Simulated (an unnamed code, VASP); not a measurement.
# Cross-check of TaC between VASP and the unnamed code

Aim: how closely do two programs agree when they are given the same cell, functional and k mesh? The cell is taken from a series of runs on this material, whose earlier steps may have relaxed, scaled, displaced or heated it; both programs get it as it stands.

Main program and level: unnamed code; plane waves, with VASP 6.6.1 beside it; PBEsol.

**1. The structure**

It takes space group Fm-3m (No. 225, cubic). The conventional cell has a = 4.469 Å, b = 4.469 Å, c = 4.469 Å, α = 90.00°, β = 90.00°, γ = 90.00°. C has 6 Ta at 2.23 Å nearest. Nearest to Ta lie 6 C at 2.23 Å. Farther neighbours are not listed.

As a file:

```xyz
2
Lattice="0.0000 2.2345 2.2345 2.2345 0.0000 2.2345 2.2345 2.2345 0.0000" Properties=species:S:1:pos:R:3 pbc="T T T"
C     2.2345    2.2345    2.2345
Ta    0.0000    0.0000    0.0000
```

**2. VASP: zone-centre phonons, PBEsol, pair 1**

Second derivatives magnify differences that forces hide, and they need a tight electronic threshold.

Lines of VASP's logs that name or quote its potential files are left out.

Input file INCAR:

```
SYSTEM = TaC
PREC = Accurate
ENCUT = 600
EDIFF = 1E-08
NELM = 120
ISMEAR = 1
SIGMA = 0.2
LREAL = .FALSE.
ALGO = Normal
GGA = PS
NBANDS = 13
LASPH = .TRUE.
LORBIT = 11
LWAVE = .FALSE.
LCHARG = .FALSE.
ISIF = 2
IBRION = 8
GGA_COMPAT = .FALSE.
KPAR = 2
```

Input file POSCAR:

```
TaC
1.0
    0.0000000000      2.2344622470      2.2344622470
    2.2344622470      0.0000000000      2.2344622470
    2.2344622470      2.2344622470      0.0000000000
C Ta
1 1
Direct
    0.5000000000      0.5000000000      0.5000000000
    0.0000000000      0.0000000000      0.0000000000
```

Input file KPOINTS:

```
Automatic mesh
0
Gamma
16 16 16
0 0 0
```

The projector-augmented-wave data sets are C and Ta_pv (PBE family, release 64).

Command:

```bash
> mpirun -np 2 vasp_std
```

Numbers of over 12 decimals in the logs are rounded to 6 here.

Output:

```text
[banner, memory and clock lines left out]
running    2 mpi-ranks, on    1 nodes
 distrk:  each k-point on    1 cores,    2 groups
 distr:  one band on    1 cores,    1 groups

 POSCAR found type information on POSCAR C Ta
 POSCAR found :  2 types and       2 ions
|                                                                             |
|               ----> ADVICE to this user running VASP <----                  |
|                                                                             |
|     You enforced a specific xc type in the INCAR file but a different       |
|     [... a line on the potential file left out ...]
|     I HOPE YOU KNOW WHAT YOU ARE DOING!                                     |
|                                                                             |

 LDA part: xc-table for (Slater+PW92), standard interpolation
 POSCAR, INCAR and KPOINTS ok, starting setup
 FFT: planning ... GRIDC
 FFT: planning ... GRID_SOFT
 FFT: planning ... GRID
 WAVECAR not read
 entering main loop
       N       E                     dE             d eps       ncg     rms          rms(c)
DAV:   1     0.872382408966E+02    0.87238E+02   -0.86468E+03  3770   0.126E+03
DAV:   2    -0.236165945352E+02   -0.11085E+03   -0.10593E+03  4590   0.318E+02
DAV:   3    -0.267487701971E+02   -0.31322E+01   -0.30948E+01  4534   0.471E+01
DAV:   4    -0.267728251944E+02   -0.24055E-01   -0.24043E-01  4223   0.434E+00
DAV:   5    -0.267729864307E+02   -0.16124E-03   -0.16123E-03  4501   0.329E-01    0.243E+01
DAV:   6    -0.236003901895E+02    0.31726E+01   -0.84597E+00  4325   0.260E+01    0.905E+00
DAV:   7    -0.235546902789E+02    0.45700E-01   -0.39397E-01  4360   0.496E+00    0.586E+00
DAV:   8    -0.235253870844E+02    0.29303E-01   -0.11445E-01  4485   0.255E+00    0.109E+00
DAV:   9    -0.235201770625E+02    0.52100E-02   -0.14870E-02  4385   0.773E-01    0.127E-01
DAV:  10    -0.235201248621E+02    0.52200E-04   -0.77255E-04  4744   0.336E-01    0.395E-02
DAV:  11    -0.235200854983E+02    0.39364E-04   -0.70612E-05  4415   0.828E-02    0.983E-03
DAV:  12    -0.235200853814E+02    0.11694E-06   -0.99232E-06  4540   0.268E-02    0.382E-03
DAV:  13    -0.235200849330E+02    0.44835E-06   -0.29149E-07  4569   0.502E-03    0.339E-03
DAV:  14    -0.235200849180E+02    0.15060E-07   -0.90308E-08  4435   0.228E-03    0.383E-04
DAV:  15    -0.235200849225E+02   -0.45568E-08   -0.30220E-09  2105   0.468E-04
   1 F= -.23520085E+02 E0= -.23521102E+02  d E =0.305004E-02
 Linear response reoptimize wavefunctions to high precision
DAV:   1    -0.235200849250E+02   -0.24318E-08   -0.63973E-10  2765   0.213E-04
DAV:   2    -0.235200849249E+02    0.15689E-10   -0.68210E-11  1940   0.724E-05
 Linear response DOF=           2
 Linear response progress:
  Degree of freedom:   1/  2
       N       E                     dE             d eps       ncg     rms          rms(c)
RMM:   1    -0.123381294730E+00   -0.12338E+00    0.34419E-02 19901   0.211E+00
RMM:   2    -0.119226071705E+00    0.41552E-02   -0.33392E-03 15612   0.397E-01    0.145E-01
RMM:   3    -0.119562927220E+00   -0.33686E-03   -0.79251E-04 13764   0.176E-01    0.688E-02
RMM:   4    -0.120398862901E+00   -0.83594E-03   -0.42051E-04 14593   0.122E-01    0.169E-02
RMM:   5    -0.120431950159E+00   -0.33087E-04   -0.17183E-05 16082   0.321E-02    0.307E-03
RMM:   6    -0.120439942716E+00   -0.79926E-05   -0.12654E-06 15955   0.742E-03    0.122E-03
RMM:   7    -0.120431888716E+00    0.80540E-05   -0.15425E-07 16397   0.232E-03    0.213E-04
RMM:   8    -0.120434011871E+00   -0.21232E-05   -0.42685E-08 16610   0.739E-04    0.115E-04
RMM:   9    -0.120432785139E+00    0.12267E-05   -0.15591E-09 16218   0.293E-04    0.160E-05
RMM:  10    -0.120432756756E+00    0.28383E-07   -0.68946E-09 18425   0.888E-05    0.888E-06
RMM:  11    -0.120432822971E+00   -0.66215E-07   -0.39489E-09 17164   0.267E-05    0.175E-06
RMM:  12    -0.120432835766E+00   -0.12796E-07    0.14420E-09 16679   0.875E-06    0.100E-06
RMM:  13    -0.120432834791E+00    0.97535E-09   -0.20249E-09 11322   0.301E-06    0.659E-07
 first order change of Fermi-energy   0.95053E-04
 force on displaced ion       1 direction 1 : -12.265   0.000   0.000
 Linear response progress:
  Degree of freedom:   2/  2
       N       E                     dE             d eps       ncg     rms          rms(c)
RMM:   1    -0.142470728355E+00   -0.14247E+00    0.10926E+01  9392   0.267E+01
RMM:   2    -0.171343001161E+00   -0.28872E-01   -0.28317E-02 14023   0.162E+00    0.119E-01
RMM:   3    -0.170340136650E+00    0.10029E-02   -0.18542E-03 16586   0.325E-01    0.584E-02
RMM:   4    -0.169556639804E+00    0.78350E-03   -0.25959E-04 17640   0.125E-01    0.206E-02
RMM:   5    -0.169302281871E+00    0.25436E-03   -0.23333E-05 17946   0.287E-02    0.465E-03
RMM:   6    -0.169288727718E+00    0.13554E-04   -0.34230E-06 17178   0.989E-03    0.988E-04
RMM:   7    -0.169284521495E+00    0.42062E-05   -0.48240E-06 18411   0.331E-03    0.370E-04
RMM:   8    -0.169285580006E+00   -0.10585E-05   -0.61639E-07 18042   0.139E-03    0.103E-04
RMM:   9    -0.169286693955E+00   -0.11139E-05   -0.52346E-07 17467   0.657E-04    0.429E-05
RMM:  10    -0.169287131144E+00   -0.43719E-06   -0.16734E-07 17773   0.352E-04    0.177E-05
RMM:  11    -0.169287358607E+00   -0.22746E-06   -0.12429E-07 18593   0.195E-04    0.260E-06
RMM:  12    -0.169287368693E+00   -0.10086E-07   -0.41935E-08 18920   0.105E-04    0.203E-06
RMM:  13    -0.169287356368E+00    0.12324E-07   -0.32438E-08 16801   0.619E-05    0.396E-06
RMM:  14    -0.169287345417E+00    0.10951E-07   -0.13695E-08 13966   0.385E-05    0.538E-06
RMM:  15    -0.169287363904E+00   -0.18487E-07   -0.89015E-09 13896   0.252E-05    0.475E-06
RMM:  16    -0.169287384635E+00   -0.20731E-07   -0.40059E-09 15029   0.172E-05    0.383E-06
RMM:  17    -0.169287396734E+00   -0.12099E-07   -0.15423E-09 13292   0.108E-05    0.336E-06
RMM:  18    -0.169287420233E+00   -0.23498E-07   -0.44869E-10 15249   0.870E-06    0.215E-06
RMM:  19    -0.169287452646E+00   -0.32414E-07    0.13018E-10 17356   0.762E-06    0.348E-07
RMM:  20    -0.169287452635E+00    0.11297E-10    0.20991E-10  5480   0.314E-06    0.407E-07
 first order change of Fermi-energy   0.32529E-03
 force on displaced ion       2 direction 1 : -12.262   0.000   0.000
 Linear response finished
```

Parts of OUTCAR (step 2):

```text
ion  position               nearest neighbor table
   1  0.500  0.500  0.500-   2 2.23   2 2.23   2 2.23   2 2.23   2 2.23   2 2.23
   2  0.000  0.000  0.000-   1 2.23   1 2.23   1 2.23   1 2.23   1 2.23   1 2.23

  LATTYP: Found a face centered cubic cell.
 ALAT       =     4.4689244940

 Subroutine GETGRP returns: Found 48 space group operations
 (whereof 48 operations were pure point group operations)

The static configuration has the point symmetry O_h .

 Found    145 irreducible k-points:

   k-points           NKPTS =    145   k-points in BZ     NKDIM =    145   number of bands    NBANDS=     13

   dimension x,y,z NGX =    28 NGY =   28 NGZ =   28
   dimension x,y,z NGXF=    56 NGYF=   56 NGZF=   56

   ENCUT  =  600.0 eV  44.10 Ry    6.64 a.u.   6.31  6.31  6.31*2*pi/ulx,y,z

   NELECT =      15.0000    total number of electrons

 k-points in reciprocal lattice and weights: Automatic mesh
   0.00000000  0.00000000  0.00000000       0.000
   0.06250000  0.00000000  0.00000000       0.002
   0.12500000  0.00000000  0.00000000       0.002
   0.18750000  0.00000000  0.00000000       0.002
   0.25000000  0.00000000  0.00000000       0.002
   0.31250000  0.00000000  0.00000000       0.002
   0.37500000  0.00000000  0.00000000       0.002
   0.43750000  0.00000000  0.00000000       0.002
   0.50000000  0.00000000  0.00000000       0.001
[...]
-0.31250000  0.50000000  0.18750000       0.003
  -0.25000000  0.50000000  0.25000000       0.001

 average (electrostatic) potential at core
       1 -47.0171       2 -35.1457

  Total       -0.8143179     -0.8143179     -0.8143179      0.0000000      0.0000000      0.0000000
  in kB      -58.4730180    -58.4730180    -58.4730180      0.0000000      0.0000000      0.0000000
  external PRESSURE =     -58.4730180 kB  Pullay stress =       0.0000000 kB

  energy-cutoff  :      600.00
  volume of cell :       22.31
      direct lattice vectors                 reciprocal lattice vectors
     0.000000000  2.234462247  2.234462247    -0.223767486  0.223767486  0.223767486
     2.234462247  0.000000000  2.234462247     0.223767486 -0.223767486  0.223767486
     2.234462247  2.234462247  0.000000000     0.223767486  0.223767486 -0.223767486

 POSITION                                       TOTAL-FORCE (eV/Angst)
 -----------------------------------------------------------------------------------
      2.23446      2.23446      2.23446        -0.000000      0.000000     -0.000000
      0.00000      0.00000      0.00000         0.000000     -0.000000      0.000000
 -----------------------------------------------------------------------------------
    total drift:                                0.000000      0.000000      0.000000

 Eigenvectors and eigenvalues of the dynamical matrix
 ----------------------------------------------------

   1 f  =   16.313462 THz   102.500502 2PiTHz  544.158504 cm-1    67.467025 meV
             X         Y         Z           dx          dy          dz
      2.234462  2.234462  2.234462     0.000000   -0.000000   -0.968383
      0.000000  0.000000  0.000000    -0.000000   -0.000000    0.249469

   2 f  =   16.313462 THz   102.500502 2PiTHz  544.158504 cm-1    67.467025 meV
             X         Y         Z           dx          dy          dz
      2.234462  2.234462  2.234462     0.000000   -0.968383    0.000000
      0.000000  0.000000  0.000000     0.000000    0.249469    0.000000

   3 f  =   16.313462 THz   102.500502 2PiTHz  544.158504 cm-1    67.467025 meV
             X         Y         Z           dx          dy          dz
      2.234462  2.234462  2.234462     0.968383    0.000000    0.000000
      0.000000  0.000000  0.000000    -0.249469    0.000000    0.000000

   4 f/i=    0.000397 THz     0.002495 2PiTHz    0.013244 cm-1     0.001642 meV
             X         Y         Z           dx          dy          dz
      2.234462  2.234462  2.234462    -0.243959    0.051971    0.004195
      0.000000  0.000000  0.000000    -0.946996    0.201740    0.016284

   5 f/i=    0.000397 THz     0.002495 2PiTHz    0.013244 cm-1     0.001642 meV
             X         Y         Z           dx          dy          dz
      2.234462  2.234462  2.234462     0.007892    0.016965    0.248766
      0.000000  0.000000  0.000000     0.030634    0.065855    0.965655

   6 f/i=    0.000397 THz     0.002495 2PiTHz    0.013244 cm-1     0.001642 meV
             X         Y         Z           dx          dy          dz
      2.234462  2.234462  2.234462    -0.051539   -0.243405    0.018235
      0.000000  0.000000  0.000000    -0.200064   -0.944844    0.070783

 ELASTIC MODULI CONTR FROM IONIC RELAXATION (kBar)
 Direction    XX          YY          ZZ          XY          YZ          ZX
 --------------------------------------------------------------------------------
 XX           0.0000      0.0000      0.0000      0.0000      0.0000      0.0000
 YY           0.0000      0.0000      0.0000      0.0000      0.0000      0.0000
 ZZ           0.0000      0.0000      0.0000      0.0000      0.0000      0.0000
 XY           0.0000      0.0000      0.0000      0.0000      0.0000      0.0000
 YZ           0.0000      0.0000      0.0000      0.0000      0.0000      0.0000
 ZX           0.0000      0.0000      0.0000      0.0000      0.0000      0.0000
 --------------------------------------------------------------------------------
```

**3. The unnamed code: zone-centre phonons, PBEsol, pair 1**

The unnamed code runs on its PAW soft_1 files.

The same cell, functional, mesh and smearing now go to the unnamed code, which takes its cutoff from its data sets.

Input file input.yaml:

```yaml
crystal:
  lattice:
    - [0.0, 2.234462247, 2.234462247]
    - [2.234462247, 0.0, 2.234462247]
    - [2.234462247, 2.234462247, 0.0]
  atoms:
    - { symbol: C, position: [0.5, 0.5, 0.5] }
    - { symbol: Ta, position: [0.0, 0.0, 0.0] }
kpoints:
  mp_grid: { grid: [16, 16, 16] }
hamiltonian:
  xc: pbesol
  pseudopotentials: { kind: paw, paw: { folder: soft_1 }, xc_functional: pbe }
scf:
  occupations: { method: methfessel_paxton, width: 0.2 }
output:
  eigenvalues: true
phonons:
  method: dfpt
```

Command:

```bash
> dft run input.yaml --threads 4 --pin off --max-ram 10240MiB --backend cpu --events-out ev --progress --plain --runs-dir out
```

Output:

```text
Engine: dft, x86_64-unknown-linux-gnu
Pseudopotentials: kind: paw
Pseudopotential: C, paw, valence charge 4, recommended cutoff 420 eV (normal), soft_1/C.paw
Pseudopotential: Ta, paw, valence charge 13, recommended cutoff 420 eV (normal), soft_1/Ta.paw
Functional definition: PBEsol
  exchange = pbesol_x
  correlation = pbesol_c
Crystal: 2 atoms, lattice volume = 22.313 Å³
Basis set: ecut = 420 eV, 411 PW (Γ), exchange–correlation on 48×48×48 points (8 copies of the dense FFT grid, shifted against one another)
Bands: 13, of which v1, the nominal top of the filled ones, is band 9 counted from 1 (8 counted from 0)
Symmetry: 48 space group operations
k-points: 349 of 4096 (irreducible under 8 space group operations, time reversal used)
Non-local potential: C, projectors of the file, l = 0: 2, l = 1: 2, l = 2: 1
Non-local potential: Ta, projectors of the file, l = 0: 3, l = 1: 2, l = 2: 2, l = 3: 1
PAW form: soft (Blöchl's): semilocal exchange-correlation on the pseudo side does not see the compensation charge
PAW frozen core: C, regenerated for the run's functional, and the local potential with it (the file was generated under x = pbe(κ = 0.804, μ = 0.219515), c = pbe(β = 0.066725))
PAW frozen core: Ta, regenerated for the run's functional, and the local potential with it (the file was generated under x = pbe(κ = 0.804, μ = 0.219515), c = pbe(β = 0.066725))
PAW one-centre angular grid: C, 110 points (default); XC on 64 Gauss nodes
PAW one-centre angular grid: Ta, 590 points (default); XC on 64 Gauss nodes
Initial density: superposition of atomic densities (chi_scale 0.1, normalization cell, long waves kept (reshape's long-wave potential 0.00 eV rms))
Initial wavefunctions: pseudopotential atomic-orbital guess
Functional: x = pbesol(κ = 0.804, μ = 0.123457), c = pbesol(β = 0.046)
SCF iter   1: F=—  HF=-10056.280861 eV  |F-HF|=—  |Δ(HF+E_count)|=         —  Δρ=1.01e-1  dr2=3.25e0  ethr=3.10e-3  ⟨swp⟩=5.0  Hψ=49025  notcnv=0
automatic band count: the SCF goes on with 17 bands, as 13 were too few: they end inside the smearing window of the response
preconditioner: auto → none  [metal: Δε(μ)=0.029 eV  Ē_g=15.087 eV  σ=0.200 eV  W_gap=0.12  n_scr=8 (ndim 8)  ℏωp=23.6 eV  f_vac=0.000  D(μ)=0.67/eV (n_scr^D=0)  sad-step TF]
SCF iter   2: F=—  HF=-10055.935232 eV  |F-HF|=—  |Δ(HF+E_count)|=   3.46e-1  S|Δr|=    0.00e0  Δρ=7.62e-2  dr2=1.87e0  ethr=3.10e-3  ⟨swp⟩=1.2  Hψ=8782  notcnv=0  defer=83
SCF iter   3: F=—  HF=-10055.485986 eV  |F-HF|=—  |Δ(HF+E_count)|=   4.49e-1  S|Δr|=    0.00e0  Δρ=2.02e-2  dr2=1.27e-1  ethr=3.10e-3  ⟨swp⟩=2.1  Hψ=8236  notcnv=0  defer=83
SCF iter   4: F=—  HF=-10055.453530 eV  |F-HF|=—  |Δ(HF+E_count)|=   3.25e-2  S|Δr|=    0.00e0  Δρ=7.34e-4  dr2=8.11e-5  ethr=7.48e-4  ⟨swp⟩=1.1  Hψ=8590  notcnv=0  defer=886
SCF iter   5: F=—  HF=-10055.453554 eV  |F-HF|=—  |Δ(HF+E_count)|=   2.43e-5  S|Δr|=    0.00e0  Δρ=9.51e-5  dr2=1.05e-6  ethr=4.77e-7  ⟨swp⟩=2.2  Hψ=7015  notcnv=0  defer=894
SCF iter   6: F=—  HF=-10055.453555 eV  |F-HF|=—  |Δ(HF+E_count)|=   4.20e-7  S|Δr|=    0.00e0  Δρ=1.80e-5  dr2=1.76e-8  ethr=6.17e-9  ⟨swp⟩=2.0  Hψ=7717  notcnv=0  defer=937
SCF iter   7: F=—  HF=-10055.453555 eV  |F-HF|=—  |Δ(HF+E_count)|=   9.60e-9  S|Δr|=    0.00e0  Δρ=2.83e-6  dr2=1.28e-9  ethr=1.04e-10  ⟨swp⟩=2.4  Hψ=7745  notcnv=0  defer=937
SCF iter   8: F=-10055.453555 eV  HF=-10055.453555 eV  |F-HF|=7.28e-12  |Δ(HF+E_count)|=  6.18e-11  S|Δr|=    0.00e0  Δρ=2.49e-7  dr2=8.03e-12  ethr=1.00e-12  ⟨swp⟩=9.6  Hψ=30935  notcnv=0
SCF 1 converged in 8 iterations: F = -10055.453555 eV  dr2 = 8.03e-12
  greatest PAW one-centre occupation: 0.999 electrons in one spin orbital (limit 2), on the Ta atom at site 1 (counted from 0), in its partial waves of l = 0
DFPT response loops at Γ: preconditioner auto → Kerker (q_TF=auto, 2.607 Å⁻¹) (partly filled bands, converged f_vac=0.000); β = 1.00, the filter's whole step (`scf.mixing.beta` (0.50) is not read by the response loops under this deck's `scf.mixing.preconditioner`; to damp them name `kerker` or `kerker_dos`, under which they read `scf.mixing.beta`, and type it under 1.00, their step now; both keys bind the ground state too); Broyden in place of MSR1
SCF converged after 8 iterations
Stability not checked: this state was not tested for a lower state beside it, because cold or Methfessel-Paxton smearing, or corrected tetrahedra, fill the levels in a way that the test cannot read (fill_not_monotonic; see scf.lower_state_search)
Free energy (F): -10055.453555 eV
Harris-Foulkes:  -10055.453555 eV  (|F-HF|=7.28e-12)
Internal energy: -10055.456704 eV  (E = F + TS)
E sigma→0 (E₀):  -10055.454342 eV
Entropy (-TS):   0.003150 eV (1.575 meV/atom)
Fermi energy:    19.533060 eV
--- Per-component energies (eV) ---
  E_band       = -71.201153
  E_kinetic    = 479.139477
  E_local      = -553.599536  (includes V_loc(G=0)·N_el)
  E_nonlocal   = 14.871371
  E_hartree    = 196.830685
  E_xc         = -366.517710
  E_vxc        = -292.607893  (∫ρ·V_xc dr)
  E_paw        = -8277.305438  (= ΣΔE_a)
  E_vpaw       = -112.666031  (= ΣTr[D̂ρ^β])
  E_aug_tail   = 0.000125  (compensation charges beyond the density's cutoff)
  E_ewald      = -1549.110493
  E_core_change = 0.234813  (= ΣΔE_core)
  E_smearing   = 0.003150  (= −TS)
  E_closure    = 0.000000  (closes the sum)
  Σ components = -10055.453555   (vs F -10055.453555, Δ=0.00e0)
--- Band table (eV; the first three rows and the last of 349) ---
  k-point 0: bands = [... 5 lower, 18.2271, 18.2271, 18.2271, 19.0984, 19.0984, 19.0984, 20.2031, 20.2031, ... 4 higher]
  k-point 1: bands = [... 5 lower, 17.6370, 17.9809, 17.9809, 18.7260, 18.7260, 19.4506, 21.0385, 21.0385, ... 4 higher]
  k-point 2: bands = [... 5 lower, 16.6141, 17.1240, 17.1240, 18.8892, 18.8892, 19.8563, 22.3728, 22.3728, ... 4 higher]
  k-point 348: bands = [... 5 lower, 14.3063, 14.5963, 14.5963, 21.1588, 21.1588, 23.6289, 24.4414, 25.8852, ... 4 higher]
--- Phonons (Γ-DFPT): 2 representative perturbations + reference, on 349 of 4096 k-points (Σ response iterations 6) ---
  k mesh reduced under 8 symmetry operations, with k and −k counted as one. Each operation leaves every solved perturbation unchanged. A smaller set is not used because it would not reduce the number of displacements times k-points to solve
  ASR residual: 1.862e-4 → 0.000e0 eV/Å²; symmetrization residual: 1.340e-7 eV/Å²
  ASR residual per site (eV/Å²): 1.86e-4 9.92e-5
  Γ frequencies (cm⁻¹): 0.00 0.00 0.00 543.20 543.20 543.20
  non-analytic LO–TO correction: not included (Born effective charges unavailable; polar crystals: no LO–TO splitting at Γ)
```

Wall time 12 s (4 threads of Intel Xeon at 2.70GHz, shared host); peak memory 0.64 GiB.

In the SCF lines HF is the Harris–Foulkes energy and dr2 the Hartree energy of the density residual, in eV; the loop may stop once dr2 is under the threshold and the program's other checks hold. Hψ counts applications of the Hamiltonian.

**4. Differences**

Known differences besides the potentials themselves: the data sets hold 17 valence electrons in the unnamed code (on its PAW soft_1 files) and 15 in VASP; the cutoff is 420 eV in the unnamed code and 600 eV in VASP; the unnamed code makes its cores anew for this functional, VASP keeps those of its PBE data sets. Total energies have different zeros and are not compared.

The two programs side by side:

| quantity | unnamed code | VASP | difference |
| --- | --- | --- | --- |
| optical mode 1 to 3 (cm⁻¹) | 543.2 | 544.2 | -0.18 % |

Modes are paired by rising frequency, not by their patterns, so a pair may set unlike modes beside each other; they are those without the splitting of longitudinal modes.

[end of part 1 of 2]

[Lines on the potential files, build, host, timing and source positions are cut from VASP's logs without a mark.]

[Logs are printed without paths, hosts, clocks, repeated set-up lines and the standing remarks that a program may print on its own settings, such as how far it seeks lower states.]

[Hosts, paths, dates, database ids (printed as entryN), source tags and the programs' standing remarks are cut or masked in the printed files.]

[VASP runs that did not converge can be left out without a line of their own.]
